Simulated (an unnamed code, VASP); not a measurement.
# Cross-check of AlP between VASP and the unnamed code

One calculation is typed for both programs; each brings its own data sets. How far apart do they land? The cell is taken from a series of runs on this material, whose earlier steps may have relaxed, scaled, displaced or heated it; both programs get it as it stands.

Calculated with the unnamed code; plane waves, with VASP 6.6.1 beside it; LDA.

## 1. Set-up

Symmetry: I-4m2, No. 119, tetragonal system. The conventional cell has a = 3.765 Å, b = 3.765 Å, c = 5.544 Å, α = 90.00°, β = 90.00°, γ = 90.00°. Nearest to Al lie 4 P at 2.34 Å. Nearest to P lie 4 Al at 2.34 Å. Farther neighbours are not listed.

## 2. The unnamed code: zone-centre phonons, LDA

The unnamed code runs on its PAW soft_1 files.

Second derivatives magnify differences that forces hide, and they need a tight electronic threshold.

File input.yaml:

```yaml
crystal:
  lattice:
    - [0.0, 2.6626100312, 2.7717947998]
    - [2.6626100312, 0.0, 2.7717947998]
    - [2.6626100312, 2.6626100312, 0.0]
  atoms:
    - { symbol: Al, position: [0.0, 0.0, 0.0] }
    - { symbol: P, position: [0.75, 0.75, 0.75] }
kpoints:
  mp_grid: { grid: [12, 12, 12] }
hamiltonian:
  xc: lda
  pseudopotentials: { kind: paw, paw: { folder: soft_1 }, xc_functional: pbe }
scf:
  occupations: { method: fixed }
output:
  eigenvalues: true
phonons:
  method: dfpt
  dielectric: true
  rigid_motions: translations
```

Command:

```console
$ dft run input.yaml --threads 4 --pin off --max-ram 10240MiB --backend cpu --events-out ev --progress --plain --runs-dir out
```

Numbers of over 12 decimals in the logs are rounded to 6 here.

What it wrote:

```text
Engine: dft, x86_64-unknown-linux-gnu
Pseudopotentials: kind: paw
Pseudopotential: Al, paw, valence charge 3, recommended cutoff 420 eV (normal), soft_1/Al.paw
Pseudopotential: P, paw, valence charge 5, recommended cutoff 420 eV (normal), soft_1/P.paw
Functional definition: SPW92
  exchange = slater_x
  correlation = pw_c
Crystal: 2 atoms, lattice volume = 39.301 Å³
Basis set: ecut = 420 eV, 765 PW (Γ), exchange–correlation on 54×54×54 points (8 copies of the dense FFT grid, shifted against one another)
Bands: 8, of which v1, the nominal top of the filled ones, is band 4 counted from 1 (3 counted from 0)
Symmetry: 8 space group operations
k-points: 868 of 1728 (irreducible under 1 space group operation, time reversal used)
Non-local potential: Al, projectors of the file, l = 0: 2, l = 1: 2, l = 2: 1
Non-local potential: P, projectors of the file, l = 0: 2, l = 1: 2, l = 2: 1
PAW form: soft (Blöchl's): semilocal exchange-correlation on the pseudo side does not see the compensation charge
PAW frozen core: Al, regenerated for the run's functional, and the local potential with it (the file was generated under x = pbe(κ = 0.804, μ = 0.219515), c = pbe(β = 0.066725))
PAW frozen core: P, regenerated for the run's functional, and the local potential with it (the file was generated under x = pbe(κ = 0.804, μ = 0.219515), c = pbe(β = 0.066725))
PAW one-centre angular grid: Al, 110 points (default); XC on 64 Gauss nodes
PAW one-centre angular grid: P, 110 points (default); XC on 64 Gauss nodes
Initial density: superposition of atomic densities (chi_scale 0.1, normalization cell, long waves kept (reshape's long-wave potential 0.00 eV rms))
Initial wavefunctions: pseudopotential atomic-orbital guess
Functional: x = slater, c = lda
SCF iter   1: F=—  HF=-1240.426534 eV  |F-HF|=—  |Δ(HF+E_count)|=         —  Δρ=4.63e-2  dr2=1.09e0  ethr=3.10e-3  ⟨swp⟩=5.4  Hψ=51420  notcnv=0  defer=1709
preconditioner: auto → none  [insulator: Δε(μ)=1.972 eV  Ē_g=10.340 eV  n_scr=8 (ndim 8)  ℏωp=16.8 eV  f_vac=0.000  ε∞_Penn≈3.6]
SCF iter   2: F=—  HF=-1240.060840 eV  |F-HF|=—  |Δ(HF+E_count)|=   3.66e-1  Δρ=1.82e-2  dr2=9.10e-2  ethr=3.10e-3  ⟨swp⟩=3.4  Hψ=20180  notcnv=0  defer=1688
SCF iter   3: F=—  HF=-1240.031139 eV  |F-HF|=—  |Δ(HF+E_count)|=   2.97e-2  Δρ=5.91e-3  dr2=1.06e-2  ethr=1.14e-3  ⟨swp⟩=2.0  Hψ=8489  notcnv=0  defer=1717
SCF iter   4: F=—  HF=-1240.027747 eV  |F-HF|=—  |Δ(HF+E_count)|=   3.39e-3  Δρ=5.40e-4  dr2=1.14e-4  ethr=1.32e-4  ⟨swp⟩=3.0  Hψ=10855  notcnv=0  defer=1705
SCF iter   5: F=—  HF=-1240.027714 eV  |F-HF|=—  |Δ(HF+E_count)|=   3.32e-5  Δρ=4.75e-5  dr2=1.18e-6  ethr=1.42e-6  ⟨swp⟩=2.6  Hψ=11930  notcnv=0  defer=1717
SCF iter   6: F=—  HF=-1240.027713 eV  |F-HF|=—  |Δ(HF+E_count)|=   5.99e-7  Δρ=1.61e-5  dr2=7.62e-8  ethr=1.48e-8  ⟨swp⟩=2.3  Hψ=10723  notcnv=0  defer=1202
SCF iter   7: F=—  HF=-1240.027713 eV  |F-HF|=—  |Δ(HF+E_count)|=   2.36e-8  Δρ=2.01e-6  dr2=1.11e-9  ethr=9.53e-10  ⟨swp⟩=2.4  Hψ=10105  notcnv=0  defer=1201
SCF iter   8: F=-1240.027713 eV  HF=-1240.027713 eV  |F-HF|=3.18e-12  |Δ(HF+E_count)|=  2.41e-10  Δρ=1.07e-7  dr2=5.34e-12  ethr=1.25e-12  ⟨swp⟩=10.4  Hψ=58966  notcnv=0
SCF 1 converged in 8 iterations: F = -1240.027713 eV  dr2 = 5.34e-12
  greatest PAW one-centre occupation: 0.771 electrons in one spin orbital (limit 2), on the P atom at site 1 (counted from 0), in its partial waves of l = 0
NSCF: frozen V_eff on 3 k-points
DFPT response loops at Γ: preconditioner auto → none (the input reference at scf.mixing.eps_inf says where Resta's filter doesn't serve); β = 0.50; Broyden in place of MSR1
── the response to a field inside a basis, on 12×12×12 k-points: an SCF that follows is theirs, and a resumed run solves both again ──
Bands: 5, of which v1, the nominal top of the filled ones, is band 4 counted from 1 (3 counted from 0)
k-points: 468 of 1728 (irreducible under 2 space group operations, time reversal used)
Initial density: handed on by an earlier stage of this run
Initial wavefunctions: pseudopotential atomic-orbital guess (no wavefunctions were taken with the density)
Eigensolver: Dense (468 Hₖ)
SCF iter   1: F=—  HF=-1240.027403 eV  |F-HF|=—  |Δ(HF+E_count)|=         —  Δρ=4.42e-5  dr2=1.09e-7  ethr=1.00e-1
preconditioner: auto → none  [insulator: Δε(μ)=1.337 eV  Ē_g=7.831 eV  n_scr=8 (ndim 8)  ℏωp=16.8 eV  f_vac=0.000  ε∞_Penn≈5.6]
SCF iter   2: F=-1240.027403 eV  HF=-1240.027403 eV  |F-HF|=4.22e-8  |Δ(HF+E_count)|=   1.23e-7  Δρ=2.23e-5  dr2=2.74e-8  ethr=1.36e-9
SCF 1 converged in 2 iterations: F = -1240.027403 eV  dr2 = 2.74e-8
DFPT response loops at Γ: mixed as the last ones told, above
SCF converged after 8 iterations
Free energy (F): -1240.027713 eV
Harris-Foulkes:  -1240.027713 eV  (|F-HF|=3.18e-12)
Internal energy: -1240.027713 eV  (E = F + TS)
E sigma→0 (E₀):  -1240.027713 eV
Fermi energy:    5.264984 eV
--- Per-component energies (eV) ---
  E_band       = 5.218927
  E_kinetic    = 93.223843
  E_local      = -77.293781  (includes V_loc(G=0)·N_el)
  E_nonlocal   = 44.822265
  E_hartree    = 24.214485
  E_xc         = -110.331702
  E_vxc        = -91.672459  (∫ρ·V_xc dr)
  E_paw        = -974.733209  (= ΣΔE_a)
  E_vpaw       = -12.289926  (= ΣTr[D̂ρ^β])
  E_aug_tail   = -0.000003  (compensation charges beyond the density's cutoff)
  E_ewald      = -240.102680
  E_core_change = 0.173068  (= ΣΔE_core)
  E_smearing   = -0.000000  (= −TS)
  E_closure    = 0.000000  (closes the sum)
  Σ components = -1240.027713   (vs F -1240.027713, Δ=0.00e0)
--- Band table (eV; the first three rows and the last of 868) ---
  k-point 0: bands = ["-6.5136", "5.0581", "5.2650", "5.2650", "8.5819", "9.7106", "9.7106", "9.7538"]
  k-point 1: bands = ["-6.4330", "4.5335", "5.0574", "5.2012", "8.9109", "9.8193", "9.8555", "9.9510"]
  k-point 2: bands = ["-6.1966", "3.2676", "4.8443", "5.0456", "8.8208", "10.1419", "10.1834", "10.9159"]
  k-point 867: bands = ["-4.7318", "-0.5364", "4.2348", "4.5842", "7.9319", "9.8134", "10.1216", "13.3779"]
--- Phonons (Γ-DFPT): 4 representative perturbations + reference, on 868 of 1728 k-points (Σ response iterations 12) ---
  k mesh reduced under 1 symmetry operation, with k and −k counted as one. Each operation leaves every solved perturbation unchanged. A smaller set is not considered because the run solves the response to a homogeneous field
  ASR residual: 5.090e-5 → 0.000e0 eV/Å²; symmetrization residual: 1.716e-6 eV/Å²
  ASR residual per site (eV/Å²): 2.06e-5 5.09e-5
  Γ frequencies (cm⁻¹): 0.00 0.00 0.00 447.53 447.53 455.07
  ε∞ (high-frequency dielectric tensor):
        8.264254     0.000000     0.000000
        0.000000     8.264254     0.000000
        0.000000     0.000000     8.483152
  ε⁰ (static dielectric tensor: ions relaxed, cell fixed):
       10.288960     0.000000    -0.000000
        0.000000    10.288960     0.000000
       -0.000000     0.000000    10.720890
  ε⁰ − ε∞ (ionic part):
        2.024706    -0.000000    -0.000000
       -0.000000     2.024706     0.000000
       -0.000000     0.000000     2.237737
  softest optical mode at Γ: 447.53 cm⁻¹; the repairs (sum rule, projections) moved no ω² at Γ by more than (0.74 cm⁻¹)²
  Born effective charges Z* (e; rows j = field, columns β = displacement):
    site 0:
         2.16114    0.00000   -0.00000
         0.00000    2.16114    0.00000
         0.00000    0.00000    2.31027
    site 1:
        -2.16114    0.00000    0.00000
         0.00000   -2.16114   -0.00000
        -0.00000   -0.00000   -2.31027
  Z* charge neutrality: 7.525e-4 e pre-enforcement
  solved inside a basis spanned on kpoints, on 12×12×12 k-points, its susceptibility summed on 16×16×16: ε∞ is read to err by 2.4e-2, Z* by 8.3e-3 e (field_mesh: kpoints solves on kpoints); Z* is corrected for what the basis lacks
  optical modes at Γ without the LO–TO term, one row a degenerate level:
      ω (cm⁻¹)  modes    IR ((D/Å)²/amu)
        447.53      2            14.9448
        455.07      1             8.5392
  optical modes at Γ + LO–TO along q̂ = [1.0000, 0.0000, 0.0000]:
      ω (cm⁻¹)  modes    IR ((D/Å)²/amu)
        447.53      1             7.4724
        455.07      1             8.5392
        499.35      1             7.4724
  optical modes at Γ + LO–TO along q̂ = [0.0000, 1.0000, 0.0000]:
      ω (cm⁻¹)  modes    IR ((D/Å)²/amu)
        447.53      1             7.4724
        455.07      1             8.5392
        499.35      1             7.4724
  optical modes at Γ + LO–TO along q̂ = [0.0000, 0.0000, 1.0000]:
      ω (cm⁻¹)  modes    IR ((D/Å)²/amu)
        447.53      2            14.9448
        511.59      1             8.5392
```

Wall time 38 s (4 threads of Intel Xeon Platinum 8488C (Sapphire Rapids), shared host); peak memory 1.1 GiB.

(Continued in part 2 of 2.)

[Lines on the potential files, build, host, timing and source positions are cut from VASP's logs without a mark.]

[Logs are printed without paths, hosts, clocks, repeated set-up lines and the standing remarks that a program may print on its own settings, such as how far it seeks lower states.]

[Hosts, paths, dates, database ids (printed as entryN), source tags and the programs' standing remarks are cut or masked in the printed files.]

[VASP runs that did not converge can be left out without a line of their own.]
